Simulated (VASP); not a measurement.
# Si (I4_1/amd) in VASP: notebook, part 2 of 2

VASP 6.6.1.

**5. Single point, PBE (22.91 Å³/atom)**

This run uses another cell than the first one, of 22.91 Å³/atom.

Contents of INCAR:

```
ALGO = Normal ; EDIFF = 1E-7
ENCUT = 520 ; GGA = PE
ISIF = 2 ; ISMEAR = 0
LASPH = True ; LCHARG = True
LELF = True ; LREAL = False
LVHAR = True ; LWAVE = False
NBANDS = 11 ; NELM = 80
PREC = Accurate ; SIGMA = 0.05
```

Contents of KPOINTS:

```
k-points
0
Gamma
  10 10 10
```

Contents of POSCAR:

```
Si
1.0
    0.0000000000      2.8746524790      2.7720273855
    2.8746524790      0.0000000000      2.7720273855
    2.8746524790      2.8746524790      0.0000000000
Si
2
Direct
    0.5000000000      0.5000000000      0.5000000000
    0.7500000000      0.7500000000      0.7500000000
```

Potentials or basis: VASP PAW PBE potentials, release 64 (Si).

On the command line:

```sh
$ cat potpaw_PBE.64/Si/POTCAR > POTCAR
$ mpirun -np 1 vasp_std > vasp.out
```

OUTCAR:

```text
EDIFF = 1E-7
   ENCUT = 520
   GGA = PE
   ISIF = 2
   ISMEAR = 0
   LASPH = True
   LREAL = False
   NELM = 80
   PREC = Accurate

 ion  position               nearest neighbor table
   1  0.500  0.500  0.500-   2 2.46   2 2.46   2 2.46   2 2.46
   2  0.750  0.750  0.750-   1 2.46   1 2.46   1 2.46   1 2.46

  LATTYP: Found a body centered tetragonal cell.
 ALAT       =     4.0653725229
 C/A-ratio  =     1.3637261382

  Lattice vectors:

 A1 = (   0.0000000000,  -2.8746524790,  -2.7720273855)
 A2 = (   0.0000000000,   2.8746524790,  -2.7720273855)
 A3 = (   2.8746524790,   0.0000000000,   2.7720273855)

Analysis of symmetry for initial positions (statically):
=====================================================================
 Subroutine PRICEL returns:
 Original cell was already a primitive cell.

 Routine SETGRP: Setting up the symmetry group for a
 body centered tetragonal supercell.

 Subroutine GETGRP returns: Found 16 space group operations
 (whereof  8 operations were pure point group operations)
 out of a pool of 16 trial point group operations.

The static configuration has the point symmetry D_2d.
 The point group associated with its full space group is D_4h.

[... 166 lines left out ...]
 fundamental gap:      0.4345674970
 Fermi energy:         4.9193598664

 k-point     1 :       0.0000    0.0000    0.0000
  band No.  band energies     occupation
      1      -6.5382      2.00000
      2       4.4705      2.00000
      3       4.4705      2.00000
      4       4.7007      2.00000
      5       6.4260      0.00000
      6       6.9561      0.00000
      7       7.0988      0.00000
      8       7.0988      0.00000
      9      11.8940      0.00000
     10      11.9988      0.00000
     11      12.4654      0.00000
[... 309 lines left out ...]
 k-point    24 :       0.4000    0.3000    0.0000
  band No.  band energies     occupation
      1      -4.5563      2.00000
      2      -0.6236      2.00000
      3       1.9771      2.00000
      4       2.2652      2.00000
      5       5.5419      0.00000
      6       6.7690      0.00000
      7      10.9101      0.00000
      8      11.0826      0.00000
      9      14.0616      0.00000
     10      14.5258      0.00000
     11      15.9658      0.00000

 [... further k-points ...]
[... 5 lines left out ...]
  --------------------------------------------------------------------------------------
  -------------------------------------------------------------------------------------
  Total       -2.5592833     -2.5592833     -1.6501723      0.0000000     -0.0000000      0.0000000
  in kB      -89.5015872    -89.5015872    -57.7087480      0.0000000     -0.0000000      0.0000000
  external PRESSURE =     -78.9039741 kB  Pullay stress =       0.0000000 kB

 VOLUME and BASIS-vectors are now :
 -----------------------------------------------------------------------------
  energy-cutoff  :      520.00
  volume of cell :       45.81
      direct lattice vectors                 reciprocal lattice vectors
     0.000000000  2.874652479  2.772027385    -0.173934068  0.173934068  0.180373398
     2.874652479  0.000000000  2.772027385     0.173934068 -0.173934068  0.180373398
     2.874652479  2.874652479  0.000000000     0.173934068  0.173934068 -0.180373398

 POSITION                                       TOTAL-FORCE (eV/Angst)
 -----------------------------------------------------------------------------------
      2.87465      2.87465      2.77203         0.000000      0.000000      0.000000
      4.31198      4.31198      4.15804        -0.000000     -0.000000     -0.000000
 -----------------------------------------------------------------------------------
    total drift:                                0.000000     -0.000000     -0.000000

  FREE ENERGIE OF THE ION-ELECTRON SYSTEM (eV)
  ---------------------------------------------------
  free  energy   TOTEN  =       -10.7038993991 eV

  energy  without entropy=      -10.7038993991  energy(sigma->0) =      -10.70389940
```

stdout:

```text
POSCAR found type information on POSCAR Si
 POSCAR found :  1 types and       2 ions
 scaLAPACK will be used
 LDA part: xc-table for (Slater+PW92), standard interpolation
 POSCAR, INCAR and KPOINTS ok, starting setup
 FFT: planning ... GRIDC
 FFT: planning ... GRID_SOFT
 FFT: planning ... GRID
 WAVECAR not read
 entering main loop
```

It took 98 s on 1 thread of Intel Xeon 8259CL, shared host; peak memory 0.18 GiB.

What came out:

```yaml
Free_energy: -10.7039 eV
Pressure: -7.9 GPa
Band_gap_on_the_k_mesh: 0.43 eV (least direct gap 1.73 eV)
```

Caveat: the cell stands under tension. Expect the measured gap to be larger: semilocal functionals such as PBE lack the derivative discontinuity.

**6. Single point, PBE (22.91 Å³/atom)**

This run uses another cell than the first one, of 22.91 Å³/atom.

Contents of INCAR:

```
SYSTEM = Si
PREC = Accurate ; ENCUT = 520
EDIFF = 1E-6 ; ISMEAR = 0
SIGMA = 0.05 ; LREAL = .FALSE.
LASPH = .TRUE. ; NELM = 60
ALGO = Normal ; ISIF = 2
LWAVE = .FALSE. ; LCHARG = .FALSE.
GGA = PE ; NBANDS = 11
```

Contents of KPOINTS:

```
regular mesh
0
G
  10 10 10
  0 0 0
```

Contents of POSCAR:

```
Si
1.0
    0.0000000000      2.7384986125      3.0545213524
    2.7384986125      0.0000000000      3.0545213524
    2.7384986125      2.7384986125      0.0000000000
Si
2
Direct
    0.5000000000      0.5000000000      0.5000000000
    0.7500000000      0.7500000000      0.7500000000
```

Potentials or basis: VASP PAW PBE potentials, release 64 (Si).

On the command line:

```sh
$ cat potpaw_PBE.64/Si/POTCAR > POTCAR
$ mpirun -np 1 vasp_std > vasp.out
```

Wall time 66 s (1 thread of Intel Xeon 8259CL, shared host); peak memory 0.19 GiB.

The run converged. Its results:

| Property | Result |
| --- | --- |
| Free energy | -10.6001 eV |
| Pressure | -8.0 GPa |
| Band gap on the k mesh | 0.23 eV (least direct gap 1.36 eV) |

Stress tensor (GPa, compression positive):
```
 -4.13   0.00   0.00
  0.00  -4.13   0.00
  0.00   0.00 -15.65
```

Levels at points of the mesh, in eV from the valence-band top:
```
           k point  band 2  band 3  band 4  band 5  band 6  band 7
(0.00, 0.00, 0.00)   -0.81    0.00    0.00    1.44    2.13    2.13
(0.50, 0.00, 0.00)   -6.67   -1.83   -0.86    0.50    3.09    3.44
(0.50, 0.50, 0.00)   -8.04   -2.27   -2.27    1.21    1.21    8.65
(0.50, 0.00, 0.50)   -7.50   -3.00   -3.00    0.41    0.41    7.99
```

Caveat: the cell stands under tension.

**7. Summary**

```csv
cell,gap on the mesh (eV),pressure (GPa)
"a = 4.042, b = 4.042, c = 3.892 Å, angles 61.2, 61.2, 57.6°, 2 atoms",0.39,-6.8
"a = 3.945, b = 3.945, c = 4.085 Å, angles 58.8, 58.8, 62.4°, 2 atoms",0.05,-6.8
"a = 3.956, b = 3.956, c = 4.165 Å, angles 58.2, 58.2, 63.5°, 2 atoms",none,-8.0
"a = 3.993, b = 3.993, c = 4.065 Å, angles 59.4, 59.4, 61.2°, 2 atoms",0.43,-7.9
"a = 4.102, b = 4.102, c = 3.873 Å, angles 61.8, 61.8, 56.3°, 2 atoms",0.23,-8.0
```

Alike in all rows: task single point; level PBE; potentials or basis VASP PAW PBE potentials, release 64 (Si); no spin polarisation; k mesh 10 × 10 × 10; cutoff (eV) 520; smearing gaussian 0.05 eV.

Caveats: the cell stands under tension; semilocal functionals underestimate gaps, so a narrow gap can read as zero (at least some runs).

Total energies depend on the potentials used, so only differences within one code and one set of settings carry meaning.
